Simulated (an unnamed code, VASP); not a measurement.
# Cross-check of ZnSe (Stilleite) between VASP and the unnamed code, part 2 of 2

Aim: how closely do two programs agree when they are given the same cell, functional and k mesh? The cell is taken from a series of runs on this material, whose earlier steps may have relaxed, scaled, displaced or heated it; both programs get it as it stands.

VASP 6.6.1 and the unnamed code.

So far: The structure; the unnamed code: zone-centre phonons, PBE.

**3. VASP: zone-centre phonons, PBE**

Level of this step: PBE; plane waves and PAW (Zn, Se) (VASP).

The same cell, functional and mesh now go to VASP, with its own data sets.

Lines of VASP's logs that name or quote its potential files are left out.

Contents of INCAR:

```
SYSTEM = ZnSe
PREC = Accurate
ENCUT = 500
EDIFF = 1E-08
NELM = 120
ISMEAR = 0
SIGMA = 0.01
LREAL = .FALSE.
ALGO = Normal
GGA = PE
NBANDS = 15
LORBIT = 11
LWAVE = .FALSE.
LCHARG = .FALSE.
ISIF = 2
IBRION = 8
LEPSILON = .TRUE.
LASPH = .TRUE.
GGA_COMPAT = .FALSE.
EFERMI = MIDGAP
KPAR = 2
```

Contents of POSCAR:

```
ZnSe
1.0
    0.0000000000      2.8089882278      2.9306607421
    2.8089882278      0.0000000000      2.9306607421
    2.8089882278      2.8089882278      0.0000000000
Zn Se
1 1
Direct
    0.0000000000      0.0000000000      0.0000000000
    0.7500000000      0.7500000000      0.7500000000
```

Contents of KPOINTS:

```
Automatic mesh
0
Gamma
12 12 12
0 0 0
```

PAW data sets: Zn and Se (PBE family, release 64).

The run is started by

```bash
$ mpirun -np 2 vasp_std
```

Numbers of over 12 decimals in the logs are rounded to 6 here.

The program printed:

```text
[banner, memory and clock lines left out]
running    2 mpi-ranks, on    1 nodes
 distrk:  each k-point on    1 cores,    2 groups
 distr:  one band on    1 cores,    1 groups

 POSCAR found type information on POSCAR ZnSe
 POSCAR found :  2 types and       2 ions
 LDA part: xc-table for (Slater+PW92), standard interpolation
 POSCAR, INCAR and KPOINTS ok, starting setup
 FFT: planning ... GRIDC
 FFT: planning ... GRID_SOFT
 FFT: planning ... GRID
 WAVECAR not read
 entering main loop
       N       E                     dE             d eps       ncg     rms          rms(c)
DAV:   1     0.860076576953E+02    0.86008E+02   -0.86417E+03  4890   0.133E+03
DAV:   2    -0.882986929780E+00   -0.86891E+02   -0.81886E+02  5366   0.256E+02
DAV:   3    -0.626838415001E+01   -0.53854E+01   -0.53635E+01  5975   0.635E+01
DAV:   4    -0.631239154020E+01   -0.44007E-01   -0.44000E-01  5849   0.612E+00
DAV:   5    -0.631260600471E+01   -0.21446E-03   -0.21446E-03  6325   0.391E-01    0.461E+00
DAV:   6    -0.604105803008E+01    0.27155E+00   -0.57129E-01  7247   0.251E+01    0.353E+00
DAV:   7    -0.602269229646E+01    0.18366E-01   -0.16087E-01  5653   0.372E+00    0.150E+00
DAV:   8    -0.602255972880E+01    0.13257E-03   -0.44866E-03  6379   0.659E-01    0.447E-01
DAV:   9    -0.602281304370E+01   -0.25331E-03   -0.10974E-03  5744   0.261E-01    0.682E-02
DAV:  10    -0.602291256532E+01   -0.99522E-04   -0.16075E-04  6179   0.101E-01    0.190E-02
DAV:  11    -0.602291492898E+01   -0.23637E-05   -0.30205E-05  5555   0.425E-02    0.522E-03
DAV:  12    -0.602291610361E+01   -0.11746E-05   -0.35746E-06  6255   0.118E-02    0.337E-03
DAV:  13    -0.602291617315E+01   -0.69544E-07   -0.56445E-07  5695   0.613E-03    0.770E-04
DAV:  14    -0.602291620734E+01   -0.34189E-07   -0.52775E-08  6230   0.322E-03    0.564E-04
DAV:  15    -0.602291620500E+01    0.23397E-08   -0.77848E-09  4405   0.160E-03
   1 F= -.60229162E+01 E0= -.60229162E+01  d E =0.000000E+00
 Linear response reoptimize wavefunctions to high precision
DAV:   1    -0.602291621474E+01   -0.97366E-08   -0.93454E-10  4650   0.370E-04
DAV:   2    -0.602291621475E+01   -0.14552E-10   -0.17974E-10  2886   0.125E-04
 Linear response G [H, r] |phi>, progress :
  Direction:   1
       N       E                     dE             d eps       ncg     rms
RMM:   1    -0.510072336444E+02   -0.51007E+02    0.17638E+02  8033   0.674E+01
RMM:   2    -0.530985834397E+02   -0.20913E+01   -0.88556E+00  8403   0.217E+01
RMM:   3    -0.532328044749E+02   -0.13422E+00   -0.25684E-01  8785   0.427E+00
RMM:   4    -0.532442530060E+02   -0.11449E-01   -0.10480E-02  9313   0.817E-01
RMM:   5    -0.532451224256E+02   -0.86942E-03   -0.40121E-04  9373   0.201E-01
RMM:   6    -0.532451376073E+02   -0.15182E-04    0.97466E-04  9534   0.534E-02
RMM:   7    -0.532452464146E+02   -0.10881E-03    0.26091E-05  9471   0.162E-02
RMM:   8    -0.532452398113E+02    0.66033E-05    0.11182E-04  8057   0.532E-03
RMM:   9    -0.532452681684E+02   -0.28357E-04   -0.14319E-04  7210   0.195E-03
RMM:  10    -0.532452540583E+02    0.14110E-04   -0.44035E-05  6636   0.853E-04
RMM:  11    -0.532452501720E+02    0.38863E-05    0.77979E-05  5887   0.498E-04
RMM:  12    -0.532452531997E+02   -0.30277E-05   -0.70568E-05  5287   0.358E-04
RMM:  13    -0.532452529803E+02    0.21942E-06    0.55589E-05  4743   0.333E-04
RMM:  14    -0.532452524067E+02    0.57359E-06   -0.70608E-05  4252   0.301E-04
RMM:  15    -0.532452527557E+02   -0.34900E-06    0.47643E-05  3851   0.313E-04
RMM:  16    -0.532452518329E+02    0.92273E-06   -0.64712E-05  3548   0.303E-04
 Linear response G [H, r] |phi>, progress :
  Direction:   2
       N       E                     dE             d eps       ncg     rms
RMM:   1    -0.476564159501E+02   -0.47656E+02    0.19651E+02  7931   0.680E+01
RMM:   2    -0.506934356876E+02   -0.30370E+01   -0.80974E+00  8354   0.210E+01
RMM:   3    -0.508148161486E+02   -0.12138E+00   -0.21686E-01  8686   0.398E+00
RMM:   4    -0.508241485276E+02   -0.93324E-02   -0.89348E-03  9353   0.784E-01
RMM:   5    -0.508250492302E+02   -0.90070E-03   -0.21682E-04  9301   0.191E-01
RMM:   6    -0.508250827013E+02   -0.33471E-04    0.74516E-04  9533   0.502E-02
RMM:   7    -0.508251950268E+02   -0.11233E-03   -0.24470E-04  9403   0.153E-02
RMM:   8    -0.508251877894E+02    0.72374E-05   -0.15644E-04  8010   0.493E-03
RMM:   9    -0.508251920749E+02   -0.42855E-05   -0.18519E-04  7110   0.178E-03
RMM:  10    -0.508251827404E+02    0.93345E-05   -0.10207E-04  6537   0.739E-04
RMM:  11    -0.508251702664E+02    0.12474E-04    0.26562E-05  5751   0.389E-04
RMM:  12    -0.508251737882E+02   -0.35218E-05   -0.20758E-06  5276   0.270E-04
RMM:  13    -0.508251726001E+02    0.11882E-05    0.61493E-07  4671   0.233E-04
RMM:  14    -0.508251749671E+02   -0.23670E-05   -0.29965E-06  4230   0.221E-04
RMM:  15    -0.508251658822E+02    0.90849E-05    0.45048E-05  3793   0.219E-04
[...]
RMM:   6    -0.879781337479E+00    0.45409E-09   -0.83159E-07  7171   0.195E-03
RMM:   7    -0.879781352872E+00   -0.15393E-07   -0.14400E-07  5609   0.717E-04
RMM:   8    -0.879781349910E+00    0.29624E-08   -0.13707E-08  5524   0.270E-04
 change of polarisation eV/A/(eV/A) component  3 :     0.617    -0.424     1.760
 dielectric tensor                  component  3 :     2.415    -1.658     7.885
[...]
RMM:   1    -0.818265023729E+00   -0.81827E+00   -0.33981E+00 11823   0.355E+00
RMM:   2    -0.879458672105E+00   -0.61194E-01   -0.14275E-02 14705   0.687E-01    0.142E+00
RMM:   3    -0.847408594713E+00    0.32050E-01   -0.27215E-02 14231   0.884E-01    0.779E-01
RMM:   4    -0.878901833215E+00   -0.31493E-01   -0.32278E-02 14701   0.948E-01    0.168E-01
RMM:   5    -0.897058628294E+00   -0.18157E-01   -0.14383E-03 14332   0.229E-01    0.327E-02
RMM:   6    -0.897903303093E+00   -0.84467E-03   -0.70276E-05 14278   0.490E-02    0.197E-02
RMM:   7    -0.899047811230E+00   -0.11445E-02   -0.18209E-05 14366   0.256E-02    0.168E-03
RMM:   8    -0.899117364984E+00   -0.69554E-04   -0.44417E-07 14998   0.354E-03    0.111E-03
RMM:   9    -0.899103816768E+00    0.13548E-04   -0.24715E-07 15061   0.177E-03    0.182E-04
RMM:  10    -0.899111670653E+00   -0.78539E-05   -0.53548E-08 14289   0.310E-04    0.908E-05
RMM:  11    -0.899109715855E+00    0.19548E-05   -0.40315E-09 12948   0.222E-04    0.171E-05
RMM:  12    -0.899108682429E+00    0.10334E-05    0.15902E-10  9125   0.470E-05    0.628E-06
 change of polarisation eV/A/(eV/A) component  3 :     0.532     0.048     1.654
 dielectric tensor                  component  3 :     2.080     0.188     7.470
 Linear response DOF=           4
 Linear response progress:
  Degree of freedom:   1/  4
       N       E                     dE             d eps       ncg     rms          rms(c)
RMM:   1    -0.211595820198E+00   -0.21160E+00   -0.15043E-02 20019   0.196E+00
RMM:   2    -0.210075119117E+00    0.15207E-02   -0.21954E-03 22684   0.343E-01    0.801E-02
RMM:   3    -0.209771073745E+00    0.30405E-03   -0.30117E-05 25746   0.433E-02    0.487E-02
RMM:   4    -0.209353067827E+00    0.41801E-03   -0.19632E-05 26200   0.312E-02    0.261E-03
RMM:   5    -0.209362448294E+00   -0.93805E-05   -0.50353E-07 27583   0.458E-03    0.790E-04
RMM:   6    -0.209357668113E+00    0.47802E-05   -0.70666E-08 27742   0.146E-03    0.440E-04
RMM:   7    -0.209356982286E+00    0.68583E-06   -0.16417E-08 26683   0.664E-04    0.412E-05
RMM:   8    -0.209356982434E+00   -0.14801E-09   -0.28968E-10 28600   0.107E-04    0.249E-05
 first order change of Fermi-energy  -0.13306E-04
 force on displaced ion       1 direction 1 :  -5.382  -0.000  -0.000
 Born effective charge ion    1 direction 1 :   2.038   0.000   0.000
 Linear response progress:
  Degree of freedom:   2/  4
       N       E                     dE             d eps       ncg     rms          rms(c)
RMM:   1    -0.211822214936E+00   -0.21182E+00   -0.16136E-02 11769   0.195E+00
RMM:   2    -0.210289742256E+00    0.15325E-02   -0.23016E-03 13372   0.343E-01    0.829E-02
RMM:   3    -0.209990395157E+00    0.29935E-03   -0.30306E-05 15153   0.441E-02    0.502E-02
RMM:   4    -0.209581326128E+00    0.40907E-03   -0.18406E-05 15408   0.303E-02    0.250E-03
RMM:   5    -0.209590976004E+00   -0.96499E-05   -0.45838E-07 16097   0.436E-03    0.761E-04
RMM:   6    -0.209587986206E+00    0.29898E-05   -0.66528E-08 16233   0.141E-03    0.383E-04
RMM:   7    -0.209586636548E+00    0.13497E-05   -0.12386E-08 15459   0.607E-04    0.473E-05
RMM:   8    -0.209586594100E+00    0.42449E-07   -0.37637E-10 16713   0.116E-04    0.218E-05
RMM:   9    -0.209586700848E+00   -0.10675E-06   -0.26664E-11 16033   0.569E-05    0.455E-06
RMM:  10    -0.209586694834E+00    0.60134E-08    0.45806E-11 15591   0.115E-05    0.330E-06
 first order change of Fermi-energy   0.52393E+00
 force on displaced ion       1 direction 3 :   0.000   0.000  -5.517
 Born effective charge ion    1 direction 3 :   0.000   0.000   2.174
 Linear response progress:
  Degree of freedom:   3/  4
       N       E                     dE             d eps       ncg     rms          rms(c)
RMM:   1    -0.824486587974E-01   -0.82449E-01    0.10446E-01 34685   0.167E+00
RMM:   2    -0.818762699545E-01    0.57239E-03   -0.29930E-03 22338   0.463E-01    0.110E-01
RMM:   3    -0.821140827218E-01   -0.23781E-03   -0.13621E-04 25082   0.918E-02    0.616E-02
RMM:   4    -0.825367374070E-01   -0.42265E-03   -0.37952E-05 25200   0.443E-02    0.758E-03
RMM:   5    -0.825590699256E-01   -0.22333E-04   -0.11283E-06 25430   0.812E-03    0.420E-03
RMM:   6    -0.825497659048E-01    0.93040E-05   -0.12058E-07 25208   0.235E-03    0.136E-03
RMM:   7    -0.825482615778E-01    0.15043E-05   -0.47387E-08 25010   0.925E-04    0.201E-04
RMM:   8    -0.825504053999E-01   -0.21438E-05   -0.55530E-09 25658   0.225E-04    0.531E-05
RMM:   9    -0.825502935427E-01    0.11186E-06   -0.17020E-09 24802   0.122E-04    0.803E-06
RMM:  10    -0.825502499451E-01    0.43598E-07   -0.61290E-10 25669   0.179E-05    0.599E-06
RMM:  11    -0.825502713411E-01   -0.21396E-07   -0.81935E-10 23854   0.995E-06    0.196E-06
RMM:  12    -0.825502775037E-01   -0.61626E-08   -0.72560E-10 17884   0.255E-06    0.218E-07
 first order change of Fermi-energy   0.53063E-04
 force on displaced ion       2 direction 1 :  -5.322  -0.000   0.000
 Born effective charge ion    2 direction 1 :  -2.043   0.000   0.000
 Linear response progress:
  Degree of freedom:   4/  4
       N       E                     dE             d eps       ncg     rms          rms(c)
RMM:   1    -0.825799699897E-01   -0.82580E-01    0.10968E-01 19987   0.169E+00
RMM:   2    -0.821235943569E-01    0.45638E-03   -0.29518E-03 13303   0.455E-01    0.114E-01
RMM:   3    -0.823845198507E-01   -0.26093E-03   -0.14028E-04 14706   0.914E-02    0.636E-02
RMM:   4    -0.828279314117E-01   -0.44341E-03   -0.46062E-05 14850   0.471E-02    0.798E-03
RMM:   5    -0.828454936509E-01   -0.17562E-04   -0.16853E-06 14749   0.943E-03    0.430E-03
RMM:   6    -0.828366998444E-01    0.87938E-05   -0.13550E-07 14744   0.254E-03    0.182E-03
RMM:   7    -0.828345510338E-01    0.21488E-05   -0.52255E-08 14500   0.115E-03    0.267E-04
RMM:   8    -0.828370421764E-01   -0.24911E-05   -0.43471E-09 15345   0.271E-04    0.565E-05
RMM:   9    -0.828369824707E-01    0.59706E-07   -0.74751E-10 14276   0.135E-04    0.101E-05
RMM:  10    -0.828369097950E-01    0.72676E-07    0.10385E-10 15430   0.232E-05    0.694E-06
RMM:  11    -0.828369379309E-01   -0.28136E-07   -0.12029E-10 14388   0.108E-05    0.229E-06
RMM:  12    -0.828369449809E-01   -0.70501E-08   -0.12125E-12 11011   0.309E-06    0.279E-07
 first order change of Fermi-energy  -0.52329E+00
 force on displaced ion       2 direction 3 :   0.000   0.000  -5.474
 Born effective charge ion    2 direction 3 :   0.000   0.000  -2.178
 Born effective charges drift removed
 Linear response finished
```

From OUTCAR (step 3):

```text
ion  position               nearest neighbor table
   1  0.000  0.000  0.000-   2 2.47   2 2.47   2 2.47   2 2.47
   2  0.750  0.750  0.750-   1 2.47   1 2.47   1 2.47   1 2.47

  LATTYP: Found a body centered tetragonal cell.
 ALAT       =     3.9725092483
 C/A-ratio  =     1.4754708215

 Subroutine GETGRP returns: Found  8 space group operations
 (whereof  8 operations were pure point group operations)

The static configuration has the point symmetry D_2d.

 Found    163 irreducible k-points:

   k-points           NKPTS =    163   k-points in BZ     NKDIM =    163   number of bands    NBANDS=     15

   dimension x,y,z NGX =    30 NGY =   30 NGZ =   30
   dimension x,y,z NGXF=    60 NGYF=   60 NGZF=   60

   ENCUT  =  500.0 eV  36.75 Ry    6.06 a.u.   7.40  7.40  7.24*2*pi/ulx,y,z

   NELECT =      18.0000    total number of electrons

 k-points in reciprocal lattice and weights: Automatic mesh
   0.00000000  0.00000000  0.00000000       0.001
   0.08333333  0.00000000  0.00000000       0.005
   0.16666667  0.00000000  0.00000000       0.005
   0.25000000  0.00000000  0.00000000       0.005
   0.33333333  0.00000000  0.00000000       0.005
   0.41666667  0.00000000  0.00000000       0.005
   0.50000000  0.00000000  0.00000000       0.002
   0.08333333  0.08333333  0.00000000       0.001
   0.16666667  0.08333333  0.00000000       0.005
[...]
-0.33333333  0.16666667  0.50000000       0.002
  -0.25000000  0.25000000  0.50000000       0.001

 average (electrostatic) potential at core
       1 -37.1938       2 -56.0731

  Total        0.5165935      0.5165935      0.0664115      0.0000000      0.0000000     -0.0000000
  in kB       17.8963371     17.8963371      2.3006907      0.0000000      0.0000000     -0.0000000
  external PRESSURE =      12.6977883 kB  Pullay stress =       0.0000000 kB

  energy-cutoff  :      500.00
  volume of cell :       46.25
      direct lattice vectors                 reciprocal lattice vectors
     0.000000000  2.808988228  2.930660742    -0.178000034  0.178000034  0.170609990
     2.808988228  0.000000000  2.930660742     0.178000034 -0.178000034  0.170609990
     2.808988228  2.808988228  0.000000000     0.178000034  0.178000034 -0.170609990

 POSITION                                       TOTAL-FORCE (eV/Angst)
 -----------------------------------------------------------------------------------
      0.00000      0.00000      0.00000         0.000000      0.000000      0.000000
      4.21348      4.21348      4.39599        -0.000000     -0.000000     -0.000000
 -----------------------------------------------------------------------------------
    total drift:                                0.000000      0.000000      0.000000

 MACROSCOPIC STATIC DIELECTRIC TENSOR (including local field effects in DFT)
 ------------------------------------------------------
           7.367383    -0.000000     0.000000
          -0.000000     7.367383     0.000000
           0.000000     0.000000     7.470030
 ------------------------------------------------------

 PIEZOELECTRIC TENSOR (including local field effects)  for field in x, y, z        (C/m^2)
          XX          YY          ZZ          XY          YZ          ZX
  --------------------------------------------------------------------------------
  x    -0.00000     0.00000     0.00000     0.00000     0.72498     0.00000
  y     0.00000    -0.00000    -0.00000     0.00000     0.00000     0.72498
  z     0.00000     0.00000     0.00000     0.67404     0.00000     0.00000

 BORN EFFECTIVE CHARGES (including local field effects) (in |e|, cummulative output)
 ---------------------------------------------------------------------------------
 ion    1
    1     2.04107     0.00000     0.00000
    2    -0.00000     2.04107     0.00000
    3     0.00000     0.00000     2.17636
 ion    2
    1    -2.04107     0.00000     0.00000
    2     0.00000    -2.04107    -0.00000
    3     0.00000     0.00000    -2.17636

 Eigenvectors and eigenvalues of the dynamical matrix
 ----------------------------------------------------

   1 f  =    6.128792 THz    38.508333 2PiTHz  204.434483 cm-1    25.346634 meV
             X         Y         Z           dx          dy          dz
      0.000000  0.000000  0.000000    -0.000000   -0.000000   -0.740904
      4.213482  4.213482  4.395991     0.000000    0.000000    0.671611

   2 f  =    6.048999 THz    38.006980 2PiTHz  201.772880 cm-1    25.016638 meV
             X         Y         Z           dx          dy          dz
      0.000000  0.000000  0.000000     0.741486   -0.000000   -0.000000
      4.213482  4.213482  4.395991    -0.670968    0.000000    0.000000

   3 f  =    6.048999 THz    38.006980 2PiTHz  201.772880 cm-1    25.016638 meV
             X         Y         Z           dx          dy          dz
      0.000000  0.000000  0.000000    -0.000000   -0.741486    0.000000
      4.213482  4.213482  4.395991     0.000000    0.670968   -0.000000

   4 f/i=    0.011912 THz     0.074847 2PiTHz    0.397350 cm-1     0.049265 meV
             X         Y         Z           dx          dy          dz
      0.000000  0.000000  0.000000    -0.000000   -0.000000    0.671611
      4.213482  4.213482  4.395991    -0.000000   -0.000000    0.740904

   5 f/i=    0.017002 THz     0.106827 2PiTHz    0.567129 cm-1     0.070315 meV
             X         Y         Z           dx          dy          dz
      0.000000  0.000000  0.000000    -0.655907   -0.141369   -0.000000
      4.213482  4.213482  4.395991    -0.724841   -0.156227   -0.000000

   6 f/i=    0.017002 THz     0.106827 2PiTHz    0.567129 cm-1     0.070315 meV
             X         Y         Z           dx          dy          dz
      0.000000  0.000000  0.000000    -0.141369    0.655907    0.000000
      4.213482  4.213482  4.395991    -0.156227    0.724841    0.000000

 MACROSCOPIC STATIC DIELECTRIC TENSOR IONIC CONTRIBUTION
 ------------------------------------------------------
           3.045405    -0.000000     0.000000
          -0.000000     3.045405     0.000000
           0.000000     0.000000     3.372405
 ------------------------------------------------------

 ELASTIC MODULI CONTR FROM IONIC RELAXATION (kBar)
 Direction    XX          YY          ZZ          XY          YZ          ZX
 --------------------------------------------------------------------------------
 XX           0.0000      0.0000      0.0000      0.0000      0.0000      0.0000
 YY           0.0000      0.0000      0.0000      0.0000      0.0000      0.0000
 ZZ           0.0000      0.0000      0.0000      0.0000      0.0000      0.0000
 XY           0.0000      0.0000      0.0000   -173.4121      0.0000      0.0000
 YZ           0.0000      0.0000      0.0000      0.0000   -166.4940      0.0000
 ZX           0.0000      0.0000      0.0000      0.0000      0.0000   -154.2655
 --------------------------------------------------------------------------------

 PIEZOELECTRIC TENSOR IONIC CONTR  for field in x, y, z        (C/m^2)
          XX          YY          ZZ          XY          YZ          ZX
  --------------------------------------------------------------------------------
  x     0.00000     0.00000     0.00000     0.00000    -0.67003     0.00000
  y     0.00000     0.00000     0.00000    -0.00000     0.00000    -0.64495
  z     0.00000     0.00000     0.00000    -0.71958     0.00000     0.00000
```

The dielectric response converges more slowly with the mesh than energies do, so tensor and charges may still move on a finer one.

**4. Differences**

Known differences besides the potentials themselves: fixed occupations in the unnamed code, narrow Gaussian smearing in VASP; VASP's response is taken on the typed mesh, the unnamed code refines its own for the field response alone; the data sets hold 28 valence electrons in the unnamed code (on its PAW soft_1 files) and 18 in VASP; the cutoff is 420 eV in the unnamed code and 500 eV in VASP. Total energies have different zeros and are not compared.

The two programs side by side:

| quantity | unnamed code | VASP | difference |
| --- | --- | --- | --- |
| ε∞ xx | 7.28 | 7.37 | -1.22 % |
| ε∞ yy | 7.28 | 7.37 | -1.22 % |
| ε∞ zz | 7.43 | 7.47 | -0.60 % |
| Born charge of Zn1 (mean of the diagonal) (e) | 2.08 | 2.09 | -0.01 |
| Born charge of Se2 (mean of the diagonal) (e) | -2.08 | -2.09 | +0.01 |
| optical mode 1 to 2 (cm⁻¹) | 199.5 | 201.8 | -1.15 % |
| optical mode 3 (cm⁻¹) | 202.3 | 204.4 | -1.05 % |

Modes are paired by rising frequency, not by their patterns, so a pair may set unlike modes beside each other; they are those without the splitting of longitudinal modes.

**5. Summary of results**

* r.m.s. difference of the optical zone-centre modes, each program's sorted by frequency (zone-centre phonons, PBE): 2.3 cm⁻¹
* difference in ε∞ xx (zone-centre phonons, PBE): -1.2 %

**Reading.** The r.m.s. difference of the optical zone-centre modes, each program's sorted by frequency is 2.3 cm⁻¹ (zone-centre phonons, PBE). The data sets hold unlike numbers of valence electrons (28 in the unnamed code and 18 in VASP), so part of the differences may come from the potentials. Among the rows given in per cent, the largest difference of the zone-centre phonons, PBE pair is in ε∞ xx, -1.2 %. Such differences can come from data sets, numerical settings and the points named under the comparisons, not from the functional's error against experiment.

[Lines on the potential files, build, host, timing and source positions are cut from VASP's logs without a mark.]

[Logs are printed without paths, hosts, clocks, repeated set-up lines and the standing remarks that a program may print on its own settings, such as how far it seeks lower states.]

[Hosts, paths, dates, database ids (printed as entryN), source tags and the programs' standing remarks are cut or masked in the printed files.]

[VASP runs that did not converge can be left out without a line of their own.]
